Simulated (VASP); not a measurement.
# AsP (R3m) in VASP: further runs, part 2 of 2

VASP 6.6.1. Earlier steps stand in the parts before.

**5. Single point, PBEsol**

This run uses another cell than the first one, of 20.34 Å³/atom.

The input, INCAR:

```
SYSTEM = AsP
  PREC = Accurate
  ENCUT = 520
  EDIFF = 1E-6
  ISMEAR = -1
  SIGMA = 0.05
  LREAL = .False.
  LASPH = .True.
  NELM = 100
  ALGO = Normal
  ISIF = 2
  LWAVE = .False.
  LCHARG = .True.
  GGA = PS
  LELF = .True.
  LVHAR = .True.
  NBANDS = 12
```

The input, KPOINTS:

```
regular mesh
0
Gamma
  6 6 6
  0 0 0
```

The input, POSCAR:

```
AsP
1.0
    1.8668799386      1.0778435528      3.3700467959
   -1.8668799386      1.0778435528      3.3700467959
    0.0000000000     -2.1556871056      3.3700467959
P As
1 1
Direct
    0.7725230000      0.7725230000      0.7725230000
    0.2274770000      0.2274770000      0.2274770000
```

Potentials or basis: VASP PAW PBE potentials, release 64 (P, As).

Started as:

```
$ cat potpaw_PBE.64/P/POTCAR potpaw_PBE.64/As/POTCAR > POTCAR
$ mpirun -np 1 vasp_std > vasp.out
```

OUTCAR:

```text
SYSTEM = AsP
   PREC = Accurate
   ENCUT = 520
   EDIFF = 1E-6
   ISMEAR = -1
   LREAL = .False.
   LASPH = .True.
   NELM = 100
   ISIF = 2
   GGA = PS

 ion  position               nearest neighbor table
   1  0.773  0.773  0.773-   2 2.48   2 2.48   2 2.48
   2  0.227  0.227  0.227-   1 2.48   1 2.48   1 2.48

  LATTYP: Found a trigonal (rhomboedric) cell.
 ALAT       =     4.0005253200
 COS(alpha) =     0.5644593185

  Lattice vectors:

 A1 = (   1.8668799386,   1.0778435528,   3.3700467959)
 A2 = (  -1.8668799386,   1.0778435528,   3.3700467959)
 A3 = (   0.0000000000,  -2.1556871056,   3.3700467959)

Analysis of symmetry for initial positions (statically):
=====================================================================
 Subroutine PRICEL returns:
 Original cell was already a primitive cell.

 Routine SETGRP: Setting up the symmetry group for a
 trigonal (rhombohedral) supercell.

 Subroutine GETGRP returns: Found  6 space group operations
 (whereof  6 operations were pure point group operations)
 out of a pool of 12 trial point group operations.

The static configuration has the point symmetry C_3v.

Analysis of symmetry for dynamics (positions and initial velocities):
=====================================================================
 Subroutine PRICEL returns:
 Original cell was already a primitive cell.

 Routine SETGRP: Setting up the symmetry group for a
 trigonal (rhombohedral) supercell.

 Subroutine GETGRP returns: Found  6 space group operations
 (whereof  6 operations were pure point group operations)
 out of a pool of 12 trial point group operations.

The dynamic configuration has the point symmetry C_3v.

 Subroutine INISYM returns: Found  6 space group operations
 (whereof  6 operations are pure point group operations),
 and found     1 'primitive' translations

----------------------------------------------------------------------------------------

                                     Primitive cell
[... 120 lines left out ...]
   LEPSILON=     F    determine dielectric tensor
   LRPA    =     F    only Hartree local field effects (RPA)
 non-spin polarized calculation
  energy-cutoff  :      520.00
  volume of cell :       40.69
 maximum number of plane-waves:      1107
 NGX is ok and might be reduce to    30
   NGX = 15   NGY = 15   NGZ = 15

 number of electron      10.0000000 magnetization

 number of electron       9.9999999 magnetization

 Free energy of the ion-electron system (eV)
  ---------------------------------------------------
  ext. energy  EPLUGINS =         0.00000000
  ---------------------------------------------------
  free energy    TOTEN  =       -10.76309960 eV

  energy without entropy =      -10.76110559  energy(sigma->0) =      -10.76210260

 E-fermi :   5.9206     XC(G=0): -10.1363

 val. band max:        5.9206220343   @ k =   0.3333   0.1667   0.1667
 cond. band min:       6.2105566523   @ k =   0.5000   0.0000   0.0000
 fundamental gap:      0.2899346181
 Fermi energy:         5.9206274311

 k-point     1 :       0.0000    0.0000    0.0000
  band No.  band energies     occupation
      1      -8.9688      2.00000
      2       0.7712      2.00000
      3       3.5053      2.00000
      4       3.6721      2.00000
      5       3.6721      2.00000
      6       7.5227      0.00000
      7       8.7042      0.00000
      8       8.7042      0.00000
      9      12.1930      0.00000
     10      12.1930      0.00000
     11      12.9153      0.00000
     12      13.9295      0.00000
[... 331 lines left out ...]
 k-point    24 :      -0.3333    0.5000    0.1667
  band No.  band energies     occupation
      1      -5.8497      2.00000
      2      -3.9384      2.00000
      3      -0.3090      2.00000
      4       0.6798      2.00000
      5       3.6848      2.00000
      6       8.0161      0.00000
      7       9.5021      0.00000
      8      12.1209      0.00000
      9      12.4093      0.00000
     10      14.2979      0.00000
     11      17.2821      0.00000
     12      18.3611      0.00000

 [... further k-points ...]

------------------------ aborting loop because EDIFF is reached ----------------------------------------

  FORCE on cell =-STRESS in cart. coord.  units (eV):
  Direction    XX          YY          ZZ          XY          YZ          ZX
  --------------------------------------------------------------------------------------
  -------------------------------------------------------------------------------------
  Total       -1.6833001     -1.6832999     -1.2961750     -0.0000000      0.0000000      0.0000000
  in kB      -66.2846302    -66.2846201    -51.0404985     -0.0000000      0.0000000      0.0000000
  external PRESSURE =     -61.2032496 kB  Pullay stress =       0.0000000 kB

 VOLUME and BASIS-vectors are now :
 -----------------------------------------------------------------------------
  energy-cutoff  :      520.00
  volume of cell :       40.69
      direct lattice vectors                 reciprocal lattice vectors
     1.866879939  1.077843553  3.370046796     0.267826543  0.154629738  0.098910595
    -1.866879939  1.077843553  3.370046796    -0.267826543  0.154629738  0.098910595
     0.000000000 -2.155687106  3.370046796     0.000000000 -0.309259477  0.098910595

 POSITION                                       TOTAL-FORCE (eV/Angst)
 -----------------------------------------------------------------------------------
      0.00000      0.00000      7.81032         0.000000      0.000000      0.344026
      0.00000      0.00000      2.29982         0.000000     -0.000000     -0.344026
 -----------------------------------------------------------------------------------
    total drift:                                0.000000     -0.000000     -0.000036

  FREE ENERGIE OF THE ION-ELECTRON SYSTEM (eV)
  ---------------------------------------------------
  free  energy   TOTEN  =       -10.7630995995 eV

  energy  without entropy=      -10.7611055924  energy(sigma->0) =      -10.76210260
```

OSZICAR:

```text
N       E                     dE             d eps       ncg     rms          rms(c)
DAV:   1     0.247842135085E+02    0.24784E+02   -0.41932E+03   768   0.692E+02
DAV:   2    -0.947896892513E+01   -0.34263E+02   -0.32890E+02  1052   0.119E+02
DAV:   3    -0.108022212935E+02   -0.13233E+01   -0.13206E+01   988   0.227E+01
DAV:   4    -0.108093206611E+02   -0.70994E-02   -0.70988E-02   872   0.200E+00
DAV:   5    -0.108093713142E+02   -0.50653E-04   -0.50652E-04   992   0.169E-01    0.423E+00
DAV:   6    -0.107735213638E+02    0.35850E-01   -0.86780E-02   872   0.104E+00    0.255E+00
DAV:   7    -0.107637311211E+02    0.97902E-02   -0.14836E-02   936   0.685E-01    0.586E-01
DAV:   8    -0.107630693633E+02    0.66176E-03   -0.14631E-03   900   0.191E-01    0.554E-02
DAV:   9    -0.107630938784E+02   -0.24515E-04   -0.13255E-04   936   0.726E-02    0.424E-02
DAV:  10    -0.107630987453E+02   -0.48669E-05   -0.98191E-06   968   0.188E-02    0.125E-02
DAV:  11    -0.107630995995E+02   -0.85421E-06   -0.37464E-06   916   0.903E-03
   1 F= -.10763100E+02 E0= -.10762103E+02  d E =-.199401E-02
```

stdout:

```text
POSCAR found type information on POSCAR P As
 POSCAR found :  2 types and       2 ions
 scaLAPACK will be used
 -----------------------------------------------------------------------------
|                                                                             |
|                                                                             |
|     You enforced a specific xc type in the INCAR file but a different       |
|     I HOPE YOU KNOW WHAT YOU ARE DOING!                                     |
|                                                                             |
 -----------------------------------------------------------------------------

 LDA part: xc-table for (Slater+PW92), standard interpolation
 POSCAR, INCAR and KPOINTS ok, starting setup
 FFT: planning ... GRIDC
 FFT: planning ... GRID_SOFT
 FFT: planning ... GRID
 WAVECAR not read
 entering main loop
```

Run time: 27 s. Hardware: 1 thread of AMD EPYC 7R13, shared host; peak memory 0.14 GiB.

Results:

```
Free energy            : -10.7631 eV
Pressure               : -6.1 GPa
Largest force          : 0.344 eV/Å
Band gap on the k mesh : zero (bands 5 and 6 overlap by 0.28 eV)
```

Forces in eV/Å, atoms in the order of the input:
```
P    0.000  0.000  0.344
As   0.000  0.000 -0.344
```

Caveat: the cell is stretched beyond the rest volume of this level; the PAW data sets were made with another functional, which shifts forces and pressure a little.

**6. Single point, PBEsol**

This run uses another cell than the first one, of 21.13 Å³/atom.

The input, INCAR:

```
ALGO = Normal ; EDIFF = 1E-7
ENCUT = 520 ; GGA = PS
ISIF = 2 ; ISMEAR = -1
LASPH = True ; LCHARG = False
LREAL = False ; LWAVE = False
NBANDS = 12 ; NELM = 80
PREC = Accurate ; SIGMA = 0.05
```

The input, KPOINTS:

```
k-points
0
Gamma
  6 6 6
```

The input, POSCAR:

```
AsP
1.0
    1.8905138391      1.0914885906      3.4127101452
   -1.8905138391      1.0914885906      3.4127101452
    0.0000000000     -2.1829771812      3.4127101452
P As
1 1
Direct
    0.7725230000      0.7725230000      0.7725230000
    0.2274770000      0.2274770000      0.2274770000
```

Potentials or basis: VASP PAW PBE potentials, release 64 (P, As).

Started as:

```
$ cat potpaw_PBE.64/P/POTCAR potpaw_PBE.64/As/POTCAR > POTCAR
$ mpirun -np 1 vasp_std > vasp.out
```

Run time: 27 s. Hardware: 1 thread of AMD EPYC 7R13, shared host; peak memory 0.14 GiB.

The run converged. Its results:

```
Free energy            : -10.6923 eV
Pressure               : -8.3 GPa
Largest force          : 0.530 eV/Å
Band gap on the k mesh : zero (bands 5 and 6 overlap by 0.20 eV)
```

Forces on the atoms (eV/Å):
```
P    0.000  0.000  0.530
As   0.000  0.000 -0.530
```

Stress tensor (GPa, compression positive):
```
-9.10  0.00  0.00
 0.00 -9.10  0.00
 0.00  0.00 -6.78
```

Levels at points of the mesh, in eV from the Fermi level:
```csv
k point,band 2,band 3,band 4,band 5,band 6,band 7,band 8,band 9
"(0.00, 0.00, 0.00)",-5.27,-2.22,-2.08,-2.08,1.69,2.81,2.81,6.40
"(0.50, 0.00, 0.00)",-10.60,-2.71,-2.45,-0.38,-0.20,0.43,1.10,9.11
"(0.50, 0.50, 0.00)",-9.13,-5.82,-4.08,-4.02,1.42,5.20,6.49,6.87
"(0.50, 0.50, 0.50)",-9.61,-1.85,-1.85,-0.64,0.50,0.50,1.62,8.20
```

Caveat: the cell is stretched beyond the rest volume of this level; the PAW data sets were made with another functional, which shifts forces and pressure a little.

**7. Overview**

```csv
cell,gap on the mesh (eV),pressure (GPa),largest force (eV/Å)
"a = 3.840 Å, angles 55.6°, 2 atoms",none,3.7,0.46
"a = 3.895 Å, angles 55.6°, 2 atoms",none,-0.2,0.15
"a = 3.949 Å, angles 55.6°, 2 atoms",none,-3.4,0.12
"a = 4.001 Å, angles 55.6°, 2 atoms",none,-6.1,0.34
"a = 4.051 Å, angles 55.6°, 2 atoms",none,-8.3,0.53
```

Alike in all rows: task single point; level PBEsol; potentials or basis VASP PAW PBE potentials, release 64 (P, As); no spin polarisation; k mesh 6 × 6 × 6; cutoff (eV) 520; smearing fermi-dirac 0.05 eV.

Caveats: the PAW data sets were made with another functional, which shifts forces and pressure a little; the cell is stretched beyond the rest volume of this level (at least some runs); the cell is squeezed below the rest volume of this level (at least some runs).

Absolute energies hang on the potentials; compare differences alone.
